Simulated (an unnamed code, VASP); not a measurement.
**RbH in two plane-wave programs**

One calculation is typed for both programs; each brings its own data sets and cutoff. How far apart do they land?

Calculated with the unnamed code; plane waves, with VASP 6.6.1 beside it; elastic constants at LDA and zone-centre phonons at LDA.

### 1. Starting point

It takes space group Fm-3m (No. 225, cubic). The conventional cell has a = 5.786 Å, b = 5.786 Å, c = 5.786 Å, α = 90.00°, β = 90.00°, γ = 90.00°. Rb has 6 H at 2.89 Å nearest. H has 6 Rb at 2.89 Å nearest. Farther neighbours are not listed.

### 2. VASP: elastic constants, LDA

Elastic constants are differences of stresses under small strains, so they test the stress and the mesh.

Lines of VASP's logs that name or quote its potential files are left out.

INCAR

```
SYSTEM = RbH
PREC = Accurate
ENCUT = 700
EDIFF = 1E-08
NELM = 100
ISMEAR = 0
SIGMA = 0.03
LREAL = .FALSE.
ALGO = Normal
GGA = CA
NBANDS = 11
LORBIT = 11
LWAVE = .FALSE.
LCHARG = .FALSE.
KPAR = 4
IBRION = 6
NFREE = 2
POTIM = 0.015
ISIF = 3
NSW = 1
```

POSCAR

```
RbH
1.0
    0.0000000000      2.8928671574      2.8928671574
    2.8928671574      0.0000000000      2.8928671574
    2.8928671574      2.8928671574      0.0000000000
Rb H
1 1
Direct
    0.0000000000      0.0000000000      0.0000000000
    0.5000000000      0.5000000000      0.5000000000
```

KPOINTS

```
Automatic mesh
0
Gamma
8 8 8
0 0 0
```

The projector-augmented-wave data sets are Rb_sv and H (LDA family, release 64).

Command:

```
> mpirun -np 4 vasp_std
```

Numbers of over 12 decimals in the logs are rounded to 6 here.

What it wrote:

```text
[banner, memory and clock lines left out]
running    4 mpi-ranks, on    1 nodes
 distrk:  each k-point on    1 cores,    4 groups
 distr:  one band on    1 cores,    1 groups

 POSCAR found type information on POSCAR RbH
 POSCAR found :  2 types and       2 ions
 LDA part: xc-table for (Slater(with rela. corr.)+CA(PZ))
 , standard interpolation
 POSCAR, INCAR and KPOINTS ok, starting setup
 FFT: planning ... GRIDC
 FFT: planning ... GRID_SOFT
 FFT: planning ... GRID
 WAVECAR not read
 entering main loop
       N       E                     dE             d eps       ncg     rms          rms(c)
DAV:   1     0.381350366567E+02    0.38135E+02   -0.53901E+03   638   0.995E+02
DAV:   2    -0.351587987386E+01   -0.41651E+02   -0.40188E+02   774   0.145E+02
DAV:   3    -0.561513714161E+01   -0.20993E+01   -0.20931E+01   856   0.314E+01
DAV:   4    -0.567910055067E+01   -0.63963E-01   -0.63926E-01   859   0.457E+00
DAV:   5    -0.568068448905E+01   -0.15839E-02   -0.15839E-02   853   0.522E-01    0.433E+00
DAV:   6    -0.509575659844E+01    0.58493E+00   -0.47150E-01   700   0.292E+00    0.260E+00
DAV:   7    -0.495752766541E+01    0.13823E+00   -0.41160E-01   730   0.259E+00    0.143E+00
DAV:   8    -0.496567483122E+01   -0.81472E-02   -0.48826E-02   733   0.114E+00    0.351E-01
DAV:   9    -0.496453730617E+01    0.11375E-02   -0.18480E-03   748   0.230E-01    0.181E-01
DAV:  10    -0.496453412004E+01    0.31861E-05   -0.57998E-04   760   0.118E-01    0.138E-02
DAV:  11    -0.496454194886E+01   -0.78288E-05   -0.38887E-05   752   0.346E-02    0.305E-02
DAV:  12    -0.496454084155E+01    0.11073E-05   -0.10148E-05   782   0.128E-02    0.975E-03
DAV:  13    -0.496454037292E+01    0.46863E-06   -0.16042E-06   728   0.485E-03    0.257E-03
DAV:  14    -0.496454034076E+01    0.32151E-07   -0.21809E-07   744   0.181E-03    0.131E-03
DAV:  15    -0.496454034120E+01   -0.43713E-09   -0.10583E-08   629   0.474E-04
   1 F= -.49645403E+01 E0= -.49645403E+01  d E =-.177245E-15
[... from here on, the cycles between the ionic steps are left out ...]
   2 F= -.49635987E+01 E0= -.49635987E+01  d E =-.343288E-11
   3 F= -.49630451E+01 E0= -.49630451E+01  d E =-.152226E-29
   8 F= -.49642849E+01 E0= -.49642849E+01  d E =-.274041E-14
   9 F= -.49642849E+01 E0= -.49642849E+01  d E =-.263613E-14
  10 F= -.49642849E+01 E0= -.49642849E+01  d E =-.270232E-14
  11 F= -.49642849E+01 E0= -.49642849E+01  d E =-.270219E-14
  12 F= -.49642849E+01 E0= -.49642849E+01  d E =-.272765E-14
  13 F= -.49642849E+01 E0= -.49642849E+01  d E =-.254151E-14
  14 F= -.49644433E+01 E0= -.49644433E+01  d E =-.192740E-15
  15 F= -.49644433E+01 E0= -.49644433E+01  d E =-.192533E-15
  16 F= -.49644431E+01 E0= -.49644431E+01  d E =-.192641E-15
 Finite differences progress:
  Degree of freedom:   8/  8
  Displacement:        1/  2
  Total:              15/ 16
 bond charge predicted
       N       E                     dE             d eps       ncg     rms          rms(c)
DAV:   1    -0.496487266218E+01   -0.42957E-03   -0.22240E-01  1298   0.182E+00    0.114E-01
DAV:   2    -0.496460299416E+01    0.26967E-03   -0.10101E-03  1495   0.165E-01    0.656E-02
DAV:   3    -0.496444271995E+01    0.16027E-03   -0.31354E-04  1455   0.650E-02    0.481E-03
DAV:   4    -0.496444294586E+01   -0.22591E-06   -0.44077E-06  1553   0.141E-02    0.230E-03
DAV:   5    -0.496444307934E+01   -0.13348E-06   -0.48214E-07  1503   0.530E-03    0.756E-04
DAV:   6    -0.496444309646E+01   -0.17119E-07   -0.52204E-08  1484   0.179E-03    0.328E-04
DAV:   7    -0.496444310280E+01   -0.63386E-08   -0.56700E-09  1388   0.481E-04
  17 F= -.49644431E+01 E0= -.49644431E+01  d E =-.192632E-15
 Finite differences progress:
  Degree of freedom:   8/  8
  Displacement:        2/  2
  Total:              16/ 16
```

Hardware: 4 MPI ranks of Intel Xeon 6975P-C (Granite Rapids), shared host.

Parts of OUTCAR (step 2):

```text
ion  position               nearest neighbor table
   1  0.000  0.000  0.000-   2 2.89   2 2.89   2 2.89   2 2.89   2 2.89   2 2.89
   2  0.500  0.500  0.500-   1 2.89   1 2.89   1 2.89   1 2.89   1 2.89   1 2.89

  LATTYP: Found a face centered cubic cell.
 ALAT       =     5.7857343148

 Subroutine GETGRP returns: Found 48 space group operations
 (whereof 48 operations were pure point group operations)

The static configuration has the point symmetry O_h .

 Found     29 irreducible k-points:

   k-points           NKPTS =     29   k-points in BZ     NKDIM =     29   number of bands    NBANDS=     11

   dimension x,y,z NGX =    36 NGY =   36 NGZ =   36
   dimension x,y,z NGXF=    72 NGYF=   72 NGZF=   72

   ENCUT  =  700.0 eV  51.45 Ry    7.17 a.u.   8.83  8.83  8.83*2*pi/ulx,y,z

   NELECT =      10.0000    total number of electrons

 k-points in reciprocal lattice and weights: Automatic mesh
   0.00000000  0.00000000  0.00000000       0.002
   0.12500000  0.00000000  0.00000000       0.016
   0.25000000  0.00000000  0.00000000       0.016
   0.37500000  0.00000000  0.00000000       0.016
   0.50000000  0.00000000  0.00000000       0.008
   0.12500000  0.12500000  0.00000000       0.012
   0.25000000  0.12500000  0.00000000       0.047
   0.37500000  0.12500000  0.00000000       0.047
   0.50000000  0.12500000  0.00000000       0.047
[...]
-0.37500000  0.50000000  0.12500000       0.023
  -0.25000000  0.50000000  0.25000000       0.012

 average (electrostatic) potential at core
       1 -38.0255       2 -33.5055

 E-fermi :  -0.6207

 k-point     1 :       0.0000    0.0000    0.0000
  band No.  band energies     occupation
      1     -26.8470      2.00000
      2     -10.7116      2.00000
      3     -10.7116      2.00000
      4     -10.7116      2.00000
      5      -3.0958      2.00000
      6       5.8541      0.00000
      7       5.8541      0.00000
      8       5.8542      0.00000
      9       6.3425      0.00000
     10       7.9447      0.00000
    ...

 k-point     2 :       0.1250    0.0000    0.0000
  band No.  band energies     occupation
      1     -26.8372      2.00000
      2     -10.8370      2.00000
      3     -10.7238      2.00000
      4     -10.7238      2.00000
      5      -2.8171      2.00000
      6       5.0875      0.00000
      7       5.9703      0.00000
      8       5.9707      0.00000
      9       6.1487      0.00000
     10       7.5465      0.00000
    ...

 k-point     3 :       0.2500    0.0000    0.0000
  band No.  band energies     occupation
      1     -26.8133      2.00000
      2     -11.1180      2.00000
      3     -10.7532      2.00000
      4     -10.7532      2.00000
      5      -2.1072      2.00000
      6       3.5801      0.00000
      7       5.8337      0.00000
      8       5.8345      0.00000
      9       6.2646      0.00000
     10       7.6420      0.00000
    ...

  Total        0.0151001      0.0138229      0.0138229      0.0000000      0.0000000      0.0000000
  in kB        0.4996589      0.4573974      0.4573974      0.0000000      0.0000000      0.0000000
  external PRESSURE =       0.4714845 kB  Pullay stress =       0.0000000 kB

  energy-cutoff  :      700.00
  volume of cell :       48.42
      direct lattice vectors                 reciprocal lattice vectors
     0.000000000  2.892867157  2.892867157    -0.172838908  0.172838908  0.172838908
     2.892867157  0.000000000  2.892867157     0.172838908 -0.172838908  0.172838908
     2.892867157  2.892867157  0.000000000     0.172838908  0.172838908 -0.172838908

 POSITION                                       TOTAL-FORCE (eV/Angst)
 -----------------------------------------------------------------------------------
      0.00000      0.00000      0.00000        -0.012949      0.000000      0.000000
      2.87787      2.89287      2.89287         0.012949      0.000000      0.000000
 -----------------------------------------------------------------------------------
    total drift:                                0.000014      0.000000      0.000000

  FREE ENERGIE OF THE ION-ELECTRON SYSTEM (eV)
  ---------------------------------------------------
  free  energy   TOTEN  =        -4.9644431028 eV

  energy  without entropy=       -4.9644431028  energy(sigma->0) =       -4.96444310

  SYMMETRIZED ELASTIC MODULI (kBar)
 Direction    XX          YY          ZZ          XY          YZ          ZX
 --------------------------------------------------------------------------------
 XX         357.7654     45.2678     45.2678     -0.0000      0.0000     -0.0000
 YY          45.2678    357.7654     45.2678     -0.0000     -0.0000     -0.0000
 ZZ          45.2678     45.2678    357.7654      0.0000      0.0000     -0.0000
 XY          -0.0000     -0.0000      0.0000     76.0087     -0.0000     -0.0000
 YZ           0.0000     -0.0000      0.0000     -0.0000     76.0087     -0.0000
 ZX          -0.0000     -0.0000     -0.0000     -0.0000     -0.0000     76.0087
 --------------------------------------------------------------------------------

 Eigenvectors and eigenvalues of the dynamical matrix
 ----------------------------------------------------

   1 f  =   14.611713 THz    91.808103 2PiTHz  487.394298 cm-1    60.429164 meV
             X         Y         Z           dx          dy          dz
      0.000000  0.000000  0.000000     0.000000    0.107478    0.000000
      2.892867  2.892867  2.892867     0.000000   -0.994207    0.000000

   2 f  =   14.611713 THz    91.808103 2PiTHz  487.394298 cm-1    60.429164 meV
             X         Y         Z           dx          dy          dz
      0.000000  0.000000  0.000000    -0.107478    0.000000    0.000000
      2.892867  2.892867  2.892867     0.994207    0.000000    0.000000

   3 f  =   14.611713 THz    91.808103 2PiTHz  487.394298 cm-1    60.429164 meV
             X         Y         Z           dx          dy          dz
      0.000000  0.000000  0.000000     0.000000    0.000000   -0.107478
      2.892867  2.892867  2.892867     0.000000    0.000000    0.994207

   4 f/i=    0.000921 THz     0.005786 2PiTHz    0.030718 cm-1     0.003809 meV
             X         Y         Z           dx          dy          dz
      0.000000  0.000000  0.000000     0.000000   -0.994207    0.000000
      2.892867  2.892867  2.892867     0.000000   -0.107478    0.000000

   5 f/i=    0.000921 THz     0.005786 2PiTHz    0.030718 cm-1     0.003809 meV
             X         Y         Z           dx          dy          dz
      0.000000  0.000000  0.000000     0.994207    0.000000    0.000000
      2.892867  2.892867  2.892867     0.107478    0.000000    0.000000

   6 f/i=    0.000921 THz     0.005786 2PiTHz    0.030718 cm-1     0.003809 meV
             X         Y         Z           dx          dy          dz
      0.000000  0.000000  0.000000     0.000000    0.000000    0.994207
      2.892867  2.892867  2.892867     0.000000    0.000000    0.107478

 ELASTIC MODULI CONTR FROM IONIC RELAXATION (kBar)
 Direction    XX          YY          ZZ          XY          YZ          ZX
 --------------------------------------------------------------------------------
 XX           0.0000      0.0000      0.0000      0.0000      0.0000      0.0000
 YY           0.0000      0.0000      0.0000      0.0000      0.0000      0.0000
 ZZ           0.0000      0.0000      0.0000      0.0000      0.0000      0.0000
 XY           0.0000      0.0000      0.0000      0.0000      0.0000      0.0000
 YZ           0.0000      0.0000      0.0000      0.0000      0.0000      0.0000
 ZX           0.0000      0.0000      0.0000      0.0000      0.0000      0.0000
 --------------------------------------------------------------------------------

 TOTAL ELASTIC MODULI (kBar)
 Direction    XX          YY          ZZ          XY          YZ          ZX
 --------------------------------------------------------------------------------
 XX         357.7654     45.2678     45.2678     -0.0000      0.0000     -0.0000
 YY          45.2678    357.7654     45.2678     -0.0000     -0.0000     -0.0000
 ZZ          45.2678     45.2678    357.7654      0.0000      0.0000     -0.0000
 XY          -0.0000     -0.0000      0.0000     76.0087     -0.0000     -0.0000
 YZ           0.0000     -0.0000      0.0000     -0.0000     76.0087     -0.0000
 ZX          -0.0000     -0.0000     -0.0000     -0.0000     -0.0000     76.0087
 --------------------------------------------------------------------------------

 total charge
# of ion       s       p       d       tot
------------------------------------------
    1        1.950   5.323   0.033   7.306
    2        0.480   0.000   0.000   0.480
--------------------------------------------------
tot          2.430   5.324   0.033   7.787

[... 3 further parts left out ...]
```

CONTCAR:

```
RbH
   1.00000000000000
     0.0000000000000000    2.8928671574000000    2.8928671574000000
     2.8928671574000000    0.0000000000000000    2.8928671574000000
     2.8928671574000000    2.8928671574000000    0.0000000000000000
  Rb              H
     1     1
Direct
     0.0000000000000000    0.0000000000000000    0.0000000000000000
     0.5025925836175418    0.4974074163824581    0.4974074163824581
```

(Part 1 of 2 ends here.)

[Lines on the potential files, build, host, timing and source positions are cut from VASP's logs without a mark.]

[Logs are printed without paths, hosts, clocks, repeated set-up lines and the standing remarks that a program may print on its own settings, such as how far it seeks lower states.]

[Hosts, paths, dates, database ids (printed as entryN), source tags and the programs' standing remarks are cut or masked in the printed files.]
